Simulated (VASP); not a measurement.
# CsFeF3 (P4/mbm) in VASP: single point with PBEsol

Aim: the single point of CsFeF3 with PBEsol.

Everything below comes from runs of VASP 6.6.1. Logs are shortened: lines on timing, memory, paths and dates and some standing lists are left out, and cuts for length are marked.

**1. The cell of the first run**

The structure is tetragonal, space group P4/mbm (No. 127). The conventional cell has a = 5.971 Å, b = 5.971 Å, c = 4.222 Å, α = 90.00°, β = 90.00°, γ = 90.00°. Cs (site symmetry 4/m) has 12 F at 2.99 Å and 8 Fe at 3.66 Å within 3.9 Å. Fe (site symmetry mmm) has 6 F at 2.03 to 2.19 Å within 2.7 Å. F (site symmetry mmm) has 2 Fe at 2.11 Å within 2.8 Å. Within 2.7 Å of F (site symmetry m2m) lie 2 Fe at 2.03 to 2.19 Å.

**2. Single point, PBEsol, collinear spin, ferromagnetic start (atoms displaced along a vibrational mode)**

INCAR

```
SYSTEM = CsFeF3
PREC     = Accurate       ! precision mode
ENCUT    = 520            ! plane-wave cutoff, eV
EDIFF    = 1E-6           ! SCF threshold, eV
ISMEAR   = 0              ! smearing method
SIGMA    = 0.15           ! smearing width, eV
LREAL    = .False.        ! projectors in reciprocal space
LASPH    = .True.         ! aspherical terms in the spheres
NELM     = 150            ! most SCF steps
ALGO     = Normal         ! electronic algorithm
ISIF     = 2              ! what is computed and relaxed
LWAVE    = .False.        ! write WAVECAR
LCHARG   = .False.        ! write CHGCAR
ISPIN    = 2              ! spin polarisation
MAGMOM   = 0 0 3.78 3.78 0 0 0 0 0 0 ! initial moments
LORBIT   = 11             ! projections on sites
LMAXMIX  = 4              ! l up to which the mixer works
GGA      = PS             ! functional
NBANDS   = 53             ! bands
KPAR     = 4
```

KPOINTS

```
regular mesh
0
Gamma
  8 6 6
  0 0 0
```

POSCAR

```
CsFeF3
1.0
   -4.2218846923      0.0000000000      0.0000000000
    0.0000000000     -4.2218846923     -4.2218846923
    0.0000000000     -4.2218846923      4.2218846923
Cs Fe F
2 2 6
Direct
    0.0000000000      0.0000000000      0.0000000000
    0.0000000000      0.5000000000      0.5000000000
    0.5000000000      0.0000000000      0.5000000000
    0.5000000000      0.5000000000      0.0000000000
    0.0000000000      0.0000000000      0.5000000000
    0.0000000000      0.5000000000      0.0000000000
    0.5000000000      0.7594744416      0.7405255584
    0.5000000000      0.2405255584      0.2594744416
    0.5000000000      0.7405255584      0.2405255584
    0.5000000000      0.2594744416      0.7594744416
```

Potentials or basis: VASP PAW PBE potentials, release 64 (Cs_sv, Fe, F).

The run is started by

```
cat potpaw_PBE.64/Cs_sv/POTCAR potpaw_PBE.64/Fe/POTCAR potpaw_PBE.64/F/POTCAR > POTCAR
mpirun -np 4 vasp_std > vasp.out
```

OUTCAR:

```text
SYSTEM = CsFeF3
   PREC = Accurate
   ENCUT = 520
   EDIFF = 1E-6
   ISMEAR = 0
   LREAL = .False.
   LASPH = .True.
   NELM = 150
   ISIF = 2
   ISPIN = 2
   LORBIT = 11
   GGA = PS

 ion  position               nearest neighbor table
   1  0.000  0.000  0.000-
   2  0.000  0.500  0.500-
   3  0.500  0.000  0.500-   7 2.03   8 2.03   5 2.11   5 2.11  10 2.19   9 2.19
   4  0.500  0.500  0.000-   9 2.03  10 2.03   6 2.11   6 2.11   8 2.19   7 2.19
   5  0.000  0.000  0.500-   3 2.11   3 2.11
   6  0.000  0.500  0.000-   4 2.11   4 2.11
   7  0.500  0.759  0.741-   3 2.03   4 2.19
   8  0.500  0.241  0.259-   3 2.03   4 2.19
   9  0.500  0.741  0.241-   4 2.03   3 2.19
  10  0.500  0.259  0.759-   4 2.03   3 2.19

  LATTYP: Found a simple tetragonal cell.
 ALAT       =     5.9706465906
 C/A-ratio  =     0.7071067812

  Lattice vectors:

 A1 = (   0.0000000000,  -4.2218846923,  -4.2218846923)
 A2 = (   0.0000000000,  -4.2218846923,   4.2218846923)
 A3 = (  -4.2218846923,   0.0000000000,   0.0000000000)

Analysis of symmetry for initial positions (statically):
=====================================================================
 Subroutine PRICEL returns:
 Original cell was already a primitive cell.

 Routine SETGRP: Setting up the symmetry group for a
 simple tetragonal supercell.

 Subroutine GETGRP returns: Found 16 space group operations
 (whereof  8 operations were pure point group operations)
 out of a pool of 16 trial point group operations.

The static configuration has the point symmetry C_4h.
 The point group associated with its full space group is D_4h.

Analysis of symmetry for dynamics (positions and initial velocities):
=====================================================================
 Subroutine PRICEL returns:
 Original cell was already a primitive cell.

 Routine SETGRP: Setting up the symmetry group for a
 simple tetragonal supercell.

 Subroutine GETGRP returns: Found 16 space group operations
 (whereof  8 operations were pure point group operations)
 out of a pool of 16 trial point group operations.

The dynamic configuration has the point symmetry C_4h.
 The point group associated with its full space group is D_4h.

Analysis of structural, dynamic, and magnetic symmetry:
=====================================================================
 Subroutine PRICEL returns:
 Original cell was already a primitive cell.

 Routine SETGRP: Setting up the symmetry group for a
 simple tetragonal supercell.

 Subroutine GETGRP returns: Found 16 space group operations
 (whereof  8 operations were pure point group operations)
 out of a pool of 16 trial point group operations.

The overall configuration has the point symmetry C_4h.
 The point group associated with its full space group is D_4h.

 Subroutine INISYM returns: Found 16 space group operations
 (whereof  8 operations are pure point group operations),
 and found     1 'primitive' translations

----------------------------------------------------------------------------------------

                                     Primitive cell

  volume of cell :     150.5044

  direct lattice vectors                    reciprocal lattice vectors
    -4.221884692  0.000000000  0.000000000    -0.236861040  0.000000000  0.000000000
     0.000000000 -4.221884692 -4.221884692     0.000000000 -0.118430520 -0.118430520
     0.000000000 -4.221884692  4.221884692     0.000000000 -0.118430520  0.118430520

  length of vectors
     4.221884692  5.970646591  5.970646591     0.236861040  0.167486048  0.167486048

  position of ions in fractional coordinates (direct lattice)
     0.000000000  0.000000000  0.000000000
     0.000000000  0.500000000  0.500000000
     0.500000000  0.000000000  0.500000000
     0.500000000  0.500000000  0.000000000
     0.000000000  0.000000000  0.500000000
     0.000000000  0.500000000  0.000000000
     0.500000000  0.759474442  0.740525558
     0.500000000  0.240525558  0.259474442
     0.500000000  0.740525558  0.240525558
     0.500000000  0.259474442  0.759474442

  ion indices of the primitive-cell ions
   primitive index   ion index
                 1           1
[... 72 lines left out ...]
   PREC   = accura    normal or accurate (medium, high low for compatibility)
   ISTART =      0    job   : 0-new  1-cont  2-samecut
   ICHARG =      2    charge: 1-file 2-atom 10-const
   ISPIN  =      2    spin polarized calculation?
   LNONCOLLINEAR =      F non collinear calculations
   LSORBIT =      F    spin-orbit coupling
   LASPH  =      T    aspherical Exc in radial PAW
   ENCUT  =  520.0 eV  38.22 Ry    6.18 a.u.   7.85 11.10 11.10*2*pi/ulx,y,z
   NELM   =    150;   NELMIN=  2; NELMDL= -5     # of ELM steps
   EDIFF  = 0.1E-05   stopping-criterion for ELM
   LREAL  =      F    real-space projection
   EDIFFG = 0.1E-04   stopping-criterion for IOM
   NSW    =      0    number of steps for IOM
   IBRION =     -1    ionic relax: 0-MD 1-quasi-New 2-CG
   NFREE  =      0    steps in history (QN), initial steepest desc. (CG)
   ISIF   =      2    stress and relaxation
   ISYM   =      2    0-nonsym 1-usesym 2-fastsym
   POTIM  = 0.5000    time-step for ionic-motion
   TEBEG  =    0.0;   TEEND  =   0.0 temperature during run
   PSTRESS=    0.0 pullay stress
   NELECT =      76.0000    total number of electrons
   NUPDOWN=      -1.0000    fix difference up-down
   EMIN   =  10.00;   EMAX   =-10.00  energy-range for DOS
   EFERMI =   0.00;   METHOD = LEGACY
   ISMEAR =     0;   SIGMA  =   0.15  broadening in eV -4-tet -1-fermi 0-gaus
   EFERMI_NEDOS =   21; number of points for ismear=-14 and -15
   IALGO  =     38    algorithm
   IMIX   =      4    mixing-type and parameters
     AMIX     =   0.40;   BMIX     =  1.00
     AMIX_MAG =   1.60;   BMIX_MAG =  1.00
  volume/ion in A,a.u.               =      15.05       101.57
  Fermi-wavevector in a.u.,A,eV,Ry     =   1.303656  2.463553 23.123358  1.699519
  Thomas-Fermi vector in A             =   2.434644
   LORBIT       =     11    0 simple, 1 ext, 2 COOP (PROOUT), +10 PAW based schemes
   GGA     = PS    functional components
   LHFCALC =     F    Hartree Fock is set to
   AEXX    =    0.0000 exact exchange contribution
   IVDW    =     0    specifies the selected vdW correction
   LEPSILON=     F    determine dielectric tensor
   LRPA    =     F    only Hartree local field effects (RPA)
 spin polarized calculation
 Gauss-broadening in eV      SIGMA  =   0.15
  energy-cutoff  :      520.00
  volume of cell :      150.50
 maximum number of plane-waves:      4096
 NGX is ok and might be reduce to    32
   NGX = 15   NGY = 23   NGZ = 23

 number of electron      75.9999962 magnetization       8.0000523

 Free energy of the ion-electron system (eV)
  ---------------------------------------------------
  ext. energy  EPLUGINS =         0.00000000
  ---------------------------------------------------
  free energy    TOTEN  =       -53.77382032 eV

  energy without entropy =      -53.68727837  energy(sigma->0) =      -53.73054934

 E-fermi :   3.3166     XC(G=0): -10.4153

 val. band max:        3.2761940977   @ k =   0.2500   0.5000   0.0000
 cond. band min:       3.3461634024   @ k =   0.0000   0.3333   0.3333
 fundamental gap:      0.0699693047
 Fermi energy:         3.3165501989

 spin component 1

 k-point     1 :       0.0000    0.0000    0.0000
  band No.  band energies     occupation
      1     -21.2541      1.00000
      2     -20.7809      1.00000
      3     -20.7809      1.00000
      4     -20.7792      1.00000
      5     -20.6848      1.00000
      6     -20.6356      1.00000
[... 1261 lines left out ...]
     49      10.4669      0.00000
     50      10.6335      0.00000

 [... further k-points ...]

 spin component 2

 k-point     1 :       0.0000    0.0000    0.0000
  band No.  band energies     occupation
      1     -21.0897      1.00000
      2     -20.6127      1.00000
      3     -20.6127      1.00000
      4     -20.6091      1.00000
      5     -20.5102      1.00000
      6     -20.4650      1.00000
[... 1261 lines left out ...]
     49      10.6666      0.00000
     50      10.7615      0.00000

 [... further k-points ...]

 [bands above 50 left out]

------------------------ aborting loop because EDIFF is reached ----------------------------------------

  FORCE on cell =-STRESS in cart. coord.  units (eV):
  Direction    XX          YY          ZZ          XY          YZ          ZX
  --------------------------------------------------------------------------------------
  -------------------------------------------------------------------------------------
  Total        0.4623457      0.4571267      0.4571267      0.0000000      0.0000000     -0.0000000
  in kB        4.9218495      4.8662912      4.8662912      0.0000000      0.0000000     -0.0000000
  external PRESSURE =       4.8848106 kB  Pullay stress =       0.0000000 kB

 VOLUME and BASIS-vectors are now :
 -----------------------------------------------------------------------------
  energy-cutoff  :      520.00
  volume of cell :      150.50
      direct lattice vectors                 reciprocal lattice vectors
    -4.221884692  0.000000000  0.000000000    -0.236861040  0.000000000  0.000000000
     0.000000000 -4.221884692 -4.221884692     0.000000000 -0.118430520 -0.118430520
     0.000000000 -4.221884692  4.221884692     0.000000000 -0.118430520  0.118430520

 POSITION                                       TOTAL-FORCE (eV/Angst)
 -----------------------------------------------------------------------------------
      0.00000      0.00000      0.00000         0.000000      0.000000      0.000000
      0.00000     -4.22188      0.00000         0.000000      0.000000      0.000000
     -2.11094     -2.11094      2.11094         0.000000      0.000000     -0.000000
     -2.11094     -2.11094     -2.11094         0.000000      0.000000      0.000000
      0.00000     -2.11094      2.11094         0.000000      0.000000     -0.000000
      0.00000     -2.11094     -2.11094         0.000000      0.000000      0.000000
     -2.11094     -6.33283     -0.08000         0.000000      0.000000      0.068904
     -2.11094     -2.11094      0.08000        -0.000000      0.000000     -0.068904
     -2.11094     -4.14188     -2.11094        -0.000000     -0.068904      0.000000
     -2.11094     -4.30188      2.11094         0.000000      0.068904      0.000000
 -----------------------------------------------------------------------------------
    total drift:                               -0.000000      0.000000      0.000000

  FREE ENERGIE OF THE ION-ELECTRON SYSTEM (eV)
  ---------------------------------------------------
  free  energy   TOTEN  =       -53.7738203213 eV

  energy  without entropy=      -53.6872783672  energy(sigma->0) =      -53.73054934

 total charge

# of ion       s       p       d       tot
------------------------------------------
    1        1.848   4.717   0.049   6.614
    2        1.848   4.717   0.049   6.614
    3        0.237   0.293   6.048   6.578
    4        0.237   0.293   6.048   6.578
    5        1.732   4.336   0.000   6.068
    6        1.732   4.336   0.000   6.068
    7        1.732   4.337   0.000   6.069
    8        1.732   4.337   0.000   6.069
    9        1.732   4.337   0.000   6.069
   10        1.732   4.337   0.000   6.069
--------------------------------------------------
tot         14.563  36.042  12.193  62.797

 magnetization (x)

# of ion       s       p       d       tot
------------------------------------------
    1       -0.000   0.001  -0.001  -0.001
    2       -0.000   0.001  -0.001  -0.001
    3        0.025   0.020   3.616   3.661
    4        0.025   0.020   3.616   3.661
    5        0.006   0.073   0.000   0.079
    6        0.006   0.073   0.000   0.079
    7        0.006   0.077   0.000   0.082
    8        0.006   0.077   0.000   0.082
    9        0.006   0.077   0.000   0.082
   10        0.006   0.077   0.000   0.082
--------------------------------------------------
tot          0.084   0.495   7.229   7.808
```

Wall time 5.7 min (4 MPI ranks of Intel Xeon Platinum 8375C at 2.90GHz (Ice Lake), shared host); peak memory 0.68 GiB.

Results:

```
Free energy                                           : -53.7738 eV
Pressure                                              : 0.5 GPa
Largest force                                         : 0.069 eV/Å
Band gap on the k mesh                                : zero (filled and empty bands overlap)
Net moment                                            : 8.00 μB per cell
Site moments                                          : Cs -0.00; Fe +3.66; F +0.08 μB
Valence electrons inside the program's atomic spheres : Cs 6.61; Fe 6.58; F 6.07
```

Forces in eV/Å, atoms in the order of the input:
```
Cs   0.000  0.000  0.000
Cs   0.000  0.000  0.000
Fe   0.000  0.000  0.000
Fe   0.000  0.000  0.000
F    0.000  0.000  0.000
F    0.000  0.000  0.000
F    0.000  0.000  0.069
F    0.000  0.000 -0.069
F    0.000 -0.069  0.000
F    0.000  0.069  0.000
```

Levels at points of the mesh, in eV from the Fermi level:
Spin up:
| k point | band 38 | band 39 | band 40 | band 41 | band 42 | band 43 | band 44 | band 45 | band 46 | band 47 |
| --- | --- | --- | --- | --- | --- | --- | --- | --- | --- | --- |
| (0.00, 0.00, 0.00) | -2.93 | -2.87 | -2.87 | -2.74 | -1.25 | 1.72 | 4.20 | 4.21 | 4.52 | 6.22 |
| (0.50, 0.00, 0.00) | -2.49 | -2.49 | -2.28 | -1.19 | -1.19 | 4.32 | 4.32 | 4.32 | 4.59 | 5.02 |
| (0.00, 0.50, 0.00) | -3.02 | -2.98 | -2.98 | -2.24 | -2.24 | 3.53 | 3.53 | 5.20 | 5.20 | 6.03 |
| (0.50, 0.50, 0.00) | -2.56 | -2.29 | -2.29 | -1.59 | -1.59 | 4.64 | 4.64 | 5.69 | 5.69 | 5.72 |
| (0.00, 0.50, 0.50) | -2.96 | -2.86 | -2.86 | -2.29 | -2.29 | 4.60 | 4.60 | 5.01 | 5.01 | 5.26 |
| (0.50, 0.50, 0.50) | -2.95 | -2.54 | -2.54 | -1.19 | -1.19 | 4.50 | 4.50 | 6.24 | 6.24 | 7.75 |
Spin down:
| k point | band 31 | band 32 | band 33 | band 34 | band 35 | band 36 | band 37 | band 38 |
| --- | --- | --- | --- | --- | --- | --- | --- | --- |
| (0.00, 0.00, 0.00) | -4.42 | -4.42 | -0.38 | -0.37 | -0.33 | 0.18 | 0.18 | 0.41 |
| (0.50, 0.00, 0.00) | -4.62 | -4.62 | -0.28 | 0.10 | 0.10 | 0.42 | 0.48 | 0.48 |
| (0.00, 0.50, 0.00) | -4.48 | -4.48 | -0.23 | -0.23 | 0.07 | 0.07 | 0.09 | 0.09 |
| (0.50, 0.50, 0.00) | -4.72 | -4.72 | 0.09 | 0.09 | 0.15 | 0.16 | 0.40 | 0.40 |
| (0.00, 0.50, 0.50) | -4.99 | -4.99 | -0.33 | -0.33 | 0.14 | 0.14 | 0.19 | 0.19 |
| (0.50, 0.50, 0.50) | -4.63 | -4.63 | 0.09 | 0.09 | 0.13 | 0.13 | 0.47 | 0.47 |

Caveat: the cell differs from its parent crystal (atoms displaced along a vibrational mode); the PAW data sets were made with another functional, which shifts forces and pressure a little; spin-orbit coupling is left out, which moves the levels of the heavy elements; semilocal functionals often make such compounds metallic where correlation or magnetic order opens a gap, which also shifts bond lengths; the run started ferromagnetic, and an antiferromagnetic order may lie lower in energy.

The gap in the log of VASP goes by the Fermi energy; the results here count the filled bands.